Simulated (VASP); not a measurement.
# ZrSi2: interstitial Li from one void to a neighbouring one

How hard is this move in ZrSi2: interstitial Li from one void to a neighbouring one? Both ends are relaxed first, then a band of images between them. The start is a cell from a database of measured crystal structures.

Method: PBE; plane waves and PAW (Zr_sv, Si), in the first sound run; inputs show where later runs differ, in VASP 6.6.1.

Report form: the programs' logs are mostly left out.

The database entry behind the starting cell differs from later determinations by our own check (a about 0.3 % long), so it need not match the best structure at ambient conditions.

**1. The host crystal**

Symmetry: Cmcm, No. 63, orthorhombic system. Conventional cell: a = 3.706 Å, b = 14.735 Å, c = 3.672 Å, α = 90.00°, β = 90.00°, γ = 90.00°. Nearest to Zr lie 10 Si at 2.72 to 2.97 Å. Si has 4 Si at 2.61 Å and 4 Zr at 2.81 to 2.83 Å nearest. Si has 2 Si at 2.40 Å and 6 Zr at 2.72 to 2.97 Å nearest. Farther neighbours are not listed.

**2. Relax the host**

First cell and atoms are relaxed at a raised cutoff, so that later runs start from this functional's own cell.

The input, INCAR:

```
SYSTEM = ZrSi2
PREC = Accurate
ENCUT = 350
EDIFF = 1E-06
NELM = 120
ISMEAR = 0
SIGMA = 0.1
LREAL = .FALSE.
ALGO = Normal
GGA = PE
NBANDS = 26
LASPH = .TRUE.
LORBIT = 11
LWAVE = .FALSE.
LCHARG = .FALSE.
KPAR = 6
IBRION = 2
NSW = 40
ISIF = 3
EDIFFG = -0.02
POTIM = 0.4
```

The input, POSCAR:

```
ZrSi2
1.0
    1.8530000000     -7.3675000000      0.0000000000
    1.8530000000      7.3675000000      0.0000000000
    0.0000000000      0.0000000000      3.6720000000
Zr Si
2 4
Direct
    0.1054000000      0.8946000000      0.2500000000
    0.8946000000      0.1054000000      0.7500000000
    0.7504000000      0.2496000000      0.2500000000
    0.2496000000      0.7504000000      0.7500000000
    0.4478000000      0.5522000000      0.2500000000
    0.5522000000      0.4478000000      0.7500000000
```

The input, KPOINTS:

```
Automatic mesh
0
Gamma
5 5 5
0 0 0
```

PAW data sets: Zr_sv and Si (PBE family, release 64).

Started as:

```sh
mpirun -np 6 vasp_std
```

Wall time 35 s (6 MPI ranks of Intel Xeon 6975P-C (Granite Rapids), shared host); peak memory 1.6 GiB; 3 min of CPU time.

The k-mesh is coarse for a metal. The run keeps the 8 symmetry operations of its start, so it cannot find a distortion of lower symmetry.

The steps of the relaxation:

```tsv
step	energy less that of the first step (eV)	largest force (eV/Å)	pressure (GPa)	volume (Å³)
1	0.0000	0.1102	0.74	100.26
2	-0.0030	0.0638	-0.46	101.16
3	-0.0031	0.0678	-0.28	101.02
4	-0.0041	0.0480	-0.09	100.87
5	-0.0043	0.0361	0.03	100.77
6	-0.0045	0.0180	0.01	100.78
```

```tsv
conventional cell, symmetrised	before	after	change
a (Å)	3.706	3.723	+0.5 %
b (Å)	14.735	14.778	+0.3 %
c (Å)	3.672	3.663	-0.2 %
volume (Å³/atom)	16.71	16.80	+0.5 %
```

The atoms that moved most (Å, as changes of fractional coordinates times the final cell):

```tsv
atom	dx	dy	dz	length
Si4	0.000	-0.011	0.000	0.011
Si3	0.000	0.011	0.000	0.011
Si6	0.000	-0.009	0.000	0.009
Si5	0.000	0.009	0.000	0.009
```

Final coordinates:

```xyz
6
Lattice="1.8614 -7.3892 0.0000 1.8614 7.3892 0.0000 0.0000 0.0000 3.6634" Properties=species:S:1:pos:R:3 pbc="T T T"
Zr    1.8614    5.8359    0.9158
Zr    1.8614   -5.8359    2.7475
Si    1.8614   -3.6899    0.9158
Si    1.8614    3.6899    2.7475
Si    1.8614    0.7807    0.9158
Si    1.8614   -0.7807    2.7475
```

This step gave:

| Property | Result |
| --- | --- |
| electronic cycles | 48 |
| electrons | 40 |
| free energy (TOTEN) | -42.70 eV |
| energy at zero smearing | -42.70 eV |
| Fermi energy | 9.957 eV |
| labelled metallic, from the levels on this mesh | yes |

The run ended after 6 ionic steps, 0.005 eV below its first step, once forces and stress met EDIFFG = -0.02.

**3. Relax the start**

This step: PBE; plane waves and PAW (Zr_sv, Si, Li) (VASP 6.6.1).

System of this step: LiZr12Si24. The cell holds 37 atoms: 12 Zr, 24 Si and 1 Li. Its edges and angles: a = 8.455 Å, b = 8.455 Å, c = 11.168 Å, α = 77.3°, β = 77.3°, γ = 121.8°. It derives from ZrSi2. Nearest the centre at fractional (0.000, 0.500, 0.167): Si21 at 1.29 Å, Si13 at 1.31 Å, Li37 at 1.44 Å, Zr3 at 2.51 Å, Zr7 at 2.52 Å, Si18 at 2.90 Å, Si20 at 2.91 Å, Si24 at 2.93 Å.

A path needs two true minima; the start is relaxed with symmetry off.

The input, INCAR:

```
SYSTEM = LiZr12Si24
PREC = Normal
ENCUT = 280
EDIFF = 1E-05
NELM = 120
ISMEAR = 1
SIGMA = 0.15
LREAL = Auto
ALGO = Fast
GGA = PE
NBANDS = 150
LASPH = .TRUE.
LORBIT = 11
LWAVE = .FALSE.
LCHARG = .FALSE.
KPAR = 6
IBRION = 2
NSW = 60
ISIF = 2
EDIFFG = -0.05
POTIM = 0.4
MAXMIX = 40
ISYM = 0
```

The input, POSCAR:

```
LiZr12Si24
1.0
    1.8614085290      7.3892376652      3.6633991849
    1.8614085290     -7.3892376652      3.6633991849
   11.1684511740      0.0000000000      0.0000000000
Zr Si Li
12 24 1
Direct
    0.5219083718      0.7298956198      0.1253181926
    0.5223381709      0.7300987711      0.4555935363
    0.0216760778      0.2303142726      0.2903733880
    0.5214252938      0.7315594368      0.7916959319
    0.0183579513      0.2290099615      0.6241198697
    0.0191499001      0.2292534585      0.9596718292
    0.9797796984      0.7702647531      0.0402590488
    0.9846048784      0.7708912429      0.3735904415
    0.4770720210      0.2719738264      0.2036373212
    0.9809878880      0.7701985617      0.7073795506
    0.4775698661      0.2703686332      0.5458027881
    0.4827906993      0.2708292358      0.8780547883
    0.8735477045      0.3773665543      0.1239271622
    0.8717949405      0.3744750447      0.4591502204
    0.3737741486      0.8756893553      0.2916270699
    0.8739870801      0.3732488659      0.7922983294
    0.3774028025      0.8743488401      0.6257713190
    0.3749423234      0.8723201097      0.9573243416
    0.6257248075      0.1292676443      0.0424089558
    0.6221322431      0.1261540508      0.3752496889
    0.1223671423      0.6222706896      0.2093239121
    0.6236750653      0.1237767570      0.7067749918
    0.1212062216      0.6197923713      0.5435886349
    0.1255242306      0.6228514482      0.8757262679
    0.1795336872      0.0718499814      0.1233174154
    0.1733117123      0.0685984335      0.4612859527
    0.6793368841      0.5748959269      0.2907641955
    0.1723543235      0.0711207907      0.7931008974
    0.6769960902      0.5695085584      0.6271652114
    0.6797054358      0.5728517758      0.9579052532
    0.3222644270      0.4272178662      0.0433220894
    0.3174607621      0.4202509005      0.3765845218
    0.8183300505      0.9238883844      0.2093819626
    0.3236490021      0.4310594380      0.7081445821
    0.8264088354      0.9302453322      0.5403327337
    0.8168573993      0.9248753136      0.8770636156
    0.1646364734      0.5399377012      0.0593219697
```

The input, KPOINTS:

```
Automatic mesh
0
Gamma
3 3 2
0 0 0
```

The projector-augmented-wave data sets are Zr_sv, Si and Li (PBE family, release 64).

Started as:

```sh
mpirun -np 6 vasp_std
```

Elapsed: 5.9 min, on 6 MPI ranks; peak memory 2.5 GiB.

This run has no spin polarisation. Its electron count is odd, so without a moment it is a metal by construction.

Relaxation path:

```tsv
step	energy less that of the first step (eV)	largest force (eV/Å)
1	0.0000	3.9363
2	-1.2826	1.4618
3	-1.4182	1.0112
4	-1.5750	0.4858
5	-1.6026	0.3854
6	-1.6327	0.1926
7	-1.6398	0.2417
8	-1.6511	0.0882
9	-1.6533	0.1104
10	-1.6579	0.0663
11	-1.6584	0.0651
12	-1.6599	0.0291
```

The atoms that moved most (Å):

```tsv
atom	dx	dy	dz	length
Si31	-0.014	0.231	-0.008	0.232
Si24	-0.178	-0.083	0.005	0.196
Si13	0.028	-0.018	-0.193	0.195
Li37	-0.109	0.016	0.159	0.193
Si18	-0.001	-0.071	0.179	0.193
Si21	0.181	-0.062	0.004	0.191
Si25	0.014	0.072	-0.059	0.094
Zr9	0.073	0.029	-0.025	0.082
```

The relaxed structure:

```
Zr Si Li
1.0
     1.86141    7.38924    3.66340
     1.86141   -7.38924    3.66340
    11.16845    0.00000    0.00000
Zr Si Li
12 24 1
Direct
  0.51776 0.72914 0.12527
  0.51814 0.72934 0.45892
  0.01868 0.22859 0.29182
  0.51886 0.72904 0.79289
  0.01865 0.22989 0.62572
  0.01850 0.22976 0.95936
  0.98156 0.76589 0.04240
  0.97606 0.76946 0.37810
  0.47558 0.26657 0.21132
  0.97837 0.77186 0.70665
  0.47819 0.26965 0.54237
  0.48102 0.27213 0.87330
  0.84605 0.35230 0.13516
  0.87274 0.37265 0.46024
  0.37444 0.87378 0.29406
  0.87405 0.37371 0.79054
  0.37526 0.87532 0.62447
  0.39458 0.90158 0.94907
  0.62256 0.12471 0.04219
  0.62282 0.12447 0.37822
  0.11870 0.62700 0.22531
  0.62372 0.12544 0.70645
  0.12304 0.62526 0.54231
  0.12057 0.62910 0.85961
  0.17638 0.05890 0.12730
  0.17590 0.07224 0.45930
  0.67762 0.57102 0.29194
  0.17646 0.07043 0.79282
  0.67557 0.57205 0.62537
  0.68829 0.57120 0.95750
  0.33688 0.41054 0.04239
  0.32032 0.42835 0.37575
  0.82080 0.92691 0.20788
  0.31953 0.42781 0.70886
  0.81906 0.92898 0.54237
  0.82050 0.92686 0.87672
  0.18738 0.56056 0.04237
```

Numbers from this step:

* electronic cycles: 123
* electrons: 241
* free energy (TOTEN): -256.9028 eV
* energy at zero smearing: -256.8930 eV
* Fermi energy: 10.10 eV

The run ended after 12 ionic steps, 1.660 eV below its first step, once the forces on the free atoms met EDIFFG = -0.05.

**4. Relax the end**

The end state is relaxed in the same way, so that both ends share their errors.

INCAR is that of step 3.

The input, POSCAR:

```
LiZr12Si24
1.0
    1.8614085290      7.3892376652      3.6633991849
    1.8614085290     -7.3892376652      3.6633991849
   11.1684511740      0.0000000000      0.0000000000
Zr Si Li
12 24 1
Direct
    0.5219615206      0.7326906738      0.1244829639
    0.5179624797      0.7281363363      0.4590442878
    0.0203129939      0.2333223699      0.2919016558
    0.5110989977      0.7254368445      0.7966396972
    0.0206103543      0.2239251861      0.6270154242
    0.0183966051      0.2270135506      0.9568586132
    0.9810866306      0.7718177872      0.0402764276
    0.9799997164      0.7690365160      0.3744348292
    0.4770783978      0.2677329803      0.2076855016
    0.9756013062      0.7684321348      0.7093394266
    0.4798864240      0.2698193027      0.5443247791
    0.4789121477      0.2698401839      0.8761239830
    0.8725386080      0.3711323152      0.1268161849
    0.8716391161      0.3725953154      0.4607865768
    0.3792344649      0.8796496352      0.2885734499
    0.8697019510      0.3686267883      0.7915067758
    0.3758923272      0.8728156305      0.6252125344
    0.3775454639      0.8762769520      0.9565692413
    0.6279194055      0.1232225256      0.0426647954
    0.6243106627      0.1252935379      0.3740051031
    0.1251132910      0.6258364605      0.2083697638
    0.6242329368      0.1226293256      0.7058642005
    0.1291380454      0.6280537781      0.5383671854
    0.1223524659      0.6225581608      0.8767311233
    0.1759051592      0.0678749635      0.1311789301
    0.1736975796      0.0678145049      0.4583518426
    0.6805499134      0.5761448012      0.2908528573
    0.1742684267      0.0759592448      0.7933517082
    0.6797844009      0.5711333580      0.6219505463
    0.6813734481      0.5786087032      0.9576517032
    0.3217528733      0.4302824775      0.0449449053
    0.3186894598      0.4244009083      0.3749458832
    0.8200563422      0.9283272147      0.2119463474
    0.3206465645      0.4280469307      0.7094491190
    0.8188003220      0.9248092053      0.5417224026
    0.8209852075      0.9271928452      0.8745193270
   -0.1650072825      0.4607860394      0.2771939474
```

KPOINTS is that of step 3.

Started as:

```sh
mpirun -np 6 vasp_std
```

Run time: 6 min. Hardware: 6 MPI ranks; peak memory 2.5 GiB; 32 min of CPU time.

Step by step:

```tsv
step	energy less that of the first step (eV)	largest force (eV/Å)
1	0.0000	4.1349
2	-1.2748	1.3541
3	-1.3985	0.8981
4	-1.5399	0.4232
5	-1.5690	0.3059
6	-1.5987	0.1875
7	-1.6067	0.2330
8	-1.6166	0.0848
9	-1.6189	0.1103
10	-1.6231	0.0565
11	-1.6236	0.0640
12	-1.6251	0.0291
```

The atoms that moved most (Å):

```tsv
atom	dx	dy	dz	length
Si27	-0.003	-0.228	-0.023	0.230
Si13	-0.187	0.049	0.030	0.195
Si20	0.033	0.056	-0.177	0.188
Li37	0.076	-0.009	-0.168	0.185
Si21	-0.017	0.050	0.177	0.185
Si14	0.160	0.067	0.012	0.174
Si33	-0.032	-0.069	0.051	0.092
Si32	0.009	-0.086	-0.018	0.089
```

The relaxed structure:

```
Zr Si Li
1.0
     1.86141    7.38924    3.66340
     1.86141   -7.38924    3.66340
    11.16845    0.00000    0.00000
Zr Si Li
12 24 1
Direct
  0.52319 0.73238 0.12269
  0.51754 0.72677 0.46068
  0.01717 0.23310 0.29162
  0.52041 0.72919 0.79154
  0.02008 0.22705 0.62741
  0.02250 0.22942 0.95587
  0.98003 0.77019 0.04220
  0.98023 0.76926 0.37463
  0.48089 0.26982 0.20876
  0.97985 0.76898 0.70826
  0.47966 0.26980 0.54111
  0.48040 0.26953 0.87507
  0.87995 0.37198 0.10872
  0.87777 0.36969 0.47458
  0.37614 0.87427 0.29183
  0.87551 0.37383 0.79165
  0.37468 0.87330 0.62761
  0.37594 0.87440 0.95574
  0.62417 0.12517 0.03991
  0.60399 0.09743 0.38499
  0.15266 0.64659 0.19880
  0.62305 0.12344 0.70958
  0.12451 0.62533 0.54340
  0.12589 0.62625 0.87371
  0.17791 0.07207 0.12607
  0.17816 0.07215 0.45727
  0.66193 0.58844 0.29161
  0.17950 0.06971 0.79162
  0.67884 0.57111 0.62510
  0.67836 0.57058 0.95825
  0.32117 0.42805 0.04200
  0.31042 0.42782 0.37658
  0.82235 0.94001 0.20678
  0.32275 0.42657 0.70862
  0.82230 0.92856 0.54109
  0.82267 0.92666 0.87464
  0.81144 0.43841 0.29165
```

This step gave:

* electronic cycles: 117
* free energy (TOTEN): -256.9029 eV

The run ended after 12 ionic steps, 1.625 eV below its first step, once the forces on the free atoms met EDIFFG = -0.05.

[end of part 1 of 2]

[Lines on the potential files, build, host, timing and source positions are cut from VASP's logs without a mark.]

[Logs are printed without paths, hosts, clocks, repeated set-up lines and the standing remarks that a program may print on its own settings, such as how far it seeks lower states.]

[Hosts, paths, dates, database ids (printed as entryN), source tags and the programs' standing remarks are cut or masked in the printed files.]

[Runs that stopped without an error message from VASP are left out.]
